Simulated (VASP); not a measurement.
# Si (P6_3/mmc) in VASP: notebook, part 2 of 2

VASP 6.6.1. Earlier steps stand in the parts before.

### 3 Single point, r2SCAN

Input file POSCAR:

```
Si
1.0
    2.4440000000      0.0000000000      0.0000000000
   -1.2220000000      2.1165660868      0.0000000000
    0.0000000000      0.0000000000      4.1520000000
Si
2
Direct
    0.3333333333      0.6666666667      0.2500000000
    0.6666666667      0.3333333333      0.7500000000
```

Input file INCAR.step1:

```
PREC = Accurate
ENCUT = 520
ISMEAR = -1
SIGMA = 0.1
LREAL = F
LASPH = T
NELM = 80
NBANDS = 11
GGA = PE
ALGO = Normal
EDIFF = 1E-4
LWAVE = T
LCHARG = F
```

Input file INCAR.step2:

```
PREC = Accurate
ENCUT = 520
EDIFF = 1E-6
ISMEAR = -1
SIGMA = 0.1
LREAL = F
LASPH = T
NELM = 80
ALGO = Normal
ISIF = 2
LWAVE = F
LCHARG = F
METAGGA = R2SCAN
LMIXTAU = T
NBANDS = 11
ISTART = 1
```

Input file KPOINTS:

```
regular mesh
0
Gamma
  13 13 7
```

Potentials or basis: VASP PAW PBE potentials, release 64 (Si).

Launch:

```
cat potpaw_PBE.64/Si/POTCAR > POTCAR
cp INCAR.step1 INCAR
mpirun -np 1 vasp_std > vasp.out
cp INCAR.step2 INCAR
mpirun -np 1 vasp_std > vasp.out
```

OUTCAR:

```text
PREC = Accurate
   ENCUT = 520
   EDIFF = 1E-6
   ISMEAR = -1
   LREAL = F
   LASPH = T
   NELM = 80
   ISIF = 2
   METAGGA = R2SCAN
   ISTART = 1

 ion  position               nearest neighbor table
   1  0.333  0.667  0.250-   2 2.51   2 2.51   2 2.51   2 2.51   2 2.51   2 2.51
   2  0.667  0.333  0.750-   1 2.51   1 2.51   1 2.51   1 2.51   1 2.51   1 2.51

  LATTYP: Found a hexagonal cell.
 ALAT       =     2.4440000000
 C/A-ratio  =     1.6988543372

  Lattice vectors:

 A1 = (   2.4440000000,   0.0000000000,   0.0000000000)
 A2 = (  -1.2220000000,   2.1165660868,   0.0000000000)
 A3 = (   0.0000000000,   0.0000000000,   4.1520000000)

Analysis of symmetry for initial positions (statically):
=====================================================================
 Subroutine PRICEL returns:
 Original cell was already a primitive cell.

 Routine SETGRP: Setting up the symmetry group for a
 hexagonal supercell.

 Subroutine GETGRP returns: Found 24 space group operations
 (whereof 12 operations were pure point group operations)
 out of a pool of 24 trial point group operations.

The static configuration has the point symmetry D_3d.
 The point group associated with its full space group is D_6h.

Analysis of symmetry for dynamics (positions and initial velocities):
=====================================================================
 Subroutine PRICEL returns:
 Original cell was already a primitive cell.

 Routine SETGRP: Setting up the symmetry group for a
 hexagonal supercell.

 Subroutine GETGRP returns: Found 24 space group operations
 (whereof 12 operations were pure point group operations)
 out of a pool of 24 trial point group operations.

The dynamic configuration has the point symmetry D_3d.
 The point group associated with its full space group is D_6h.

 Subroutine INISYM returns: Found 24 space group operations
 (whereof 12 operations are pure point group operations),
 and found     1 'primitive' translations

----------------------------------------------------------------------------------------

                                     Primitive cell

  volume of cell :      21.4778

  direct lattice vectors                    reciprocal lattice vectors
     2.444000000  0.000000000  0.000000000     0.409165303  0.236231698  0.000000000
    -1.222000000  2.116566087  0.000000000     0.000000000  0.472463395  0.000000000
     0.000000000  0.000000000  4.152000000     0.000000000  0.000000000  0.240847784

  length of vectors
     2.444000000  2.444000000  4.152000000     0.472463395  0.472463395  0.240847784

  position of ions in fractional coordinates (direct lattice)
     0.333333333  0.666666667  0.250000000
     0.666666667  0.333333333  0.750000000

  ion indices of the primitive-cell ions
   primitive index   ion index
                 1           1
                 2           2

----------------------------------------------------------------------------------------

 KPOINTS: regular mesh

Automatic generation of k-mesh.
 Grid dimensions read from file:
 generate k-points for:   13   13    7

 Generating k-lattice:

  Cartesian coordinates                     Fractional coordinates (reciprocal lattice)
     0.031474254  0.018171669  0.000000000     0.076923077  0.000000000  0.000000000
     0.000000000  0.036343338  0.000000000     0.000000000  0.076923077  0.000000000
     0.000000000  0.000000000  0.034406826     0.000000000  0.000000000  0.142857143

  Length of vectors
     0.036343338  0.036343338  0.034406826

  Shift w.r.t. Gamma in fractional coordinates (k-lattice)
     0.000000000  0.000000000  0.000000000

 Subroutine IBZKPT returns following result:
 ===========================================

 Found     84 irreducible k-points:

 Following reciprocal coordinates:
            Coordinates               Weight
  0.000000  0.000000  0.000000      1.000000
  0.076923  0.000000  0.000000      6.000000
  0.153846  0.000000  0.000000      6.000000
  0.230769  0.000000  0.000000      6.000000
  0.307692  0.000000  0.000000      6.000000
  0.384615  0.000000  0.000000      6.000000
[... 16 lines left out ...]
  0.076923  0.000000  0.142857     12.000000
  0.153846  0.000000  0.142857     12.000000
 [... further k-points ...]
   k-points           NKPTS =     84   k-points in BZ     NKDIM =     84   number of bands    NBANDS=     11
   number of dos      NEDOS =    301   number of ions     NIONS =      2
   total plane-waves  NPLWV =  10368
   dimension x,y,z NGX =    18 NGY =   18 NGZ =   32
   dimension x,y,z NGXF=    36 NGYF=   36 NGZF=   64
   ions per type =               2
   NGX,Y,Z   is equivalent  to a cutoff of  12.24, 12.24, 12.81 a.u.
   NGXF,Y,Z  is equivalent  to a cutoff of  24.49, 24.49, 25.63 a.u.
 SYSTEM =  unknown system
   PREC   = accura    normal or accurate (medium, high low for compatibility)
   ISTART =      1    job   : 0-new  1-cont  2-samecut
   ICHARG =      0    charge: 1-file 2-atom 10-const
   ISPIN  =      1    spin polarized calculation?
   LNONCOLLINEAR =      F non collinear calculations
   LSORBIT =      F    spin-orbit coupling
   LASPH  =      T    aspherical Exc in radial PAW
   ENCUT  =  520.0 eV  38.22 Ry    6.18 a.u.   4.54  4.54  7.72*2*pi/ulx,y,z
   NELM   =     80;   NELMIN=  2; NELMDL=  0     # of ELM steps
   EDIFF  = 0.1E-05   stopping-criterion for ELM
   LREAL  =      F    real-space projection
   EDIFFG = 0.1E-04   stopping-criterion for IOM
   NSW    =      0    number of steps for IOM
   IBRION =     -1    ionic relax: 0-MD 1-quasi-New 2-CG
   NFREE  =      0    steps in history (QN), initial steepest desc. (CG)
   ISIF   =      2    stress and relaxation
   ISYM   =      2    0-nonsym 1-usesym 2-fastsym
   POTIM  = 0.5000    time-step for ionic-motion
   TEBEG  =    0.0;   TEEND  =   0.0 temperature during run
   PSTRESS=    0.0 pullay stress
   NELECT =       8.0000    total number of electrons
   NUPDOWN=      -1.0000    fix difference up-down
   EMIN   =  10.00;   EMAX   =-10.00  energy-range for DOS
   EFERMI =   0.00;   METHOD = LEGACY
   ISMEAR =    -1;   SIGMA  =   0.10  broadening in eV -4-tet -1-fermi 0-gaus
   EFERMI_NEDOS =   21; number of points for ismear=-14 and -15
   IALGO  =     38    algorithm
   IMIX   =      4    mixing-type and parameters
     AMIX     =   0.40;   BMIX     =  1.00
     AMIX_MAG =   1.60;   BMIX_MAG =  1.00
  volume/ion in A,a.u.               =      10.74        72.47
  Fermi-wavevector in a.u.,A,eV,Ry     =   1.177899  2.225906 18.877348  1.387446
  Thomas-Fermi vector in A             =   2.314237
   LORBIT       =      0    0 simple, 1 ext, 2 COOP (PROOUT), +10 PAW based schemes
   METAGGA = R2SCAN    functional components
   LHFCALC =     F    Hartree Fock is set to
   AEXX    =    0.0000 exact exchange contribution
   IVDW    =     0    specifies the selected vdW correction
   LEPSILON=     F    determine dielectric tensor
   LRPA    =     F    only Hartree local field effects (RPA)
 non-spin polarized calculation
  energy-cutoff  :      520.00
  volume of cell :       21.48
 maximum number of plane-waves:       598
   NGX =  9   NGY =  9   NGZ = 15

 number of electron       8.0000001 magnetization

 Free energy of the ion-electron system (eV)
  ---------------------------------------------------
  ext. energy  EPLUGINS =         0.00000000
  ---------------------------------------------------
  free energy    TOTEN  =       -15.51339660 eV

  energy without entropy =      -15.49123188  energy(sigma->0) =      -15.50231424

 E-fermi :  14.5945     XC(G=0): -13.2885

 val. band max:       14.5316861171   @ k =   0.3077   0.1538   0.2857
 cond. band min:      14.6108846949   @ k =   0.3846   0.2308   0.0000
 fundamental gap:      0.0791985778
 Fermi energy:        14.5944767620

 k-point     1 :       0.0000    0.0000    0.0000
  band No.  band energies     occupation
      1      -3.8916      2.00000
      2       4.6902      2.00000
      3       4.9533      2.00000
      4      26.8800      0.00000
      5      26.8800      0.00000
      6      27.1060      0.00000
      7      27.1484      0.00000
      8      27.1484      0.00000
      9      29.5948      0.00000
     10      31.9474      0.00000
     11      33.0932      0.00000
[... 309 lines left out ...]
 k-point    24 :       0.1538    0.0000    0.1429
  band No.  band energies     occupation
      1      -2.9016      2.00000
      2       3.3214      2.00000
      3       8.1694      2.00000
      4      19.6402      0.00000
      5      23.4140      0.00000
      6      24.4368      0.00000
      7      24.9590      0.00000
      8      27.1972      0.00000
      9      28.6699      0.00000
     10      29.6141      0.00000
     11      32.2200      0.00000

 [... further k-points ...]
[... 5 lines left out ...]
  --------------------------------------------------------------------------------------
  -------------------------------------------------------------------------------------
  Total        5.7049900      5.7049900      5.9098831     -0.0000000      0.0000000      0.0000000
  in kB      425.5740022    425.5740022    440.8583704     -0.0000000      0.0000000      0.0000000
  external PRESSURE =     430.6687916 kB  Pullay stress =       0.0000000 kB

 VOLUME and BASIS-vectors are now :
 -----------------------------------------------------------------------------
  energy-cutoff  :      520.00
  volume of cell :       21.48
      direct lattice vectors                 reciprocal lattice vectors
     2.444000000  0.000000000  0.000000000     0.409165303  0.236231698  0.000000000
    -1.222000000  2.116566087  0.000000000     0.000000000  0.472463395  0.000000000
     0.000000000  0.000000000  4.152000000     0.000000000  0.000000000  0.240847784

 POSITION                                       TOTAL-FORCE (eV/Angst)
 -----------------------------------------------------------------------------------
     -0.00000      1.41104      1.03800         0.000000     -0.000000      0.000000
      1.22200      0.70552      3.11400        -0.000000      0.000000      0.000000
 -----------------------------------------------------------------------------------
    total drift:                               -0.000000     -0.000000     -0.000000

  FREE ENERGIE OF THE ION-ELECTRON SYSTEM (eV)
  ---------------------------------------------------
  free  energy   TOTEN  =       -15.5133966035 eV

  energy  without entropy=      -15.4912318785  energy(sigma->0) =      -15.50231424
```

OUTCAR.step1:

```text
PREC = Accurate
   ENCUT = 520
   ISMEAR = -1
   LREAL = F
   LASPH = T
   NELM = 80
[... 557 lines left out ...]
 -----------------------------------------------------------------------------------
     -0.00000      1.41104      1.03800         0.000000     -0.000000      0.000000
      1.22200      0.70552      3.11400        -0.000000      0.000000      0.000000
 -----------------------------------------------------------------------------------
    total drift:                               -0.000000     -0.000000     -0.000000

  FREE ENERGIE OF THE ION-ELECTRON SYSTEM (eV)
  ---------------------------------------------------
  free  energy   TOTEN  =        -8.9910657814 eV

  energy  without entropy=       -8.9683759546  energy(sigma->0) =       -8.97972087
```

Wall time 79 s (1 thread of Intel Xeon 8259CL, shared host); peak memory 0.13 GiB.

What came out:

* Free energy: -15.5134 eV
* Pressure: 43.1 GPa
* Band gap on the k mesh: zero (band 4 reaches 26.88 eV, above the bottom of band 5 at 11.34 eV)

Caveat: the PAW data sets were made with another functional, which shifts forces and pressure a little.
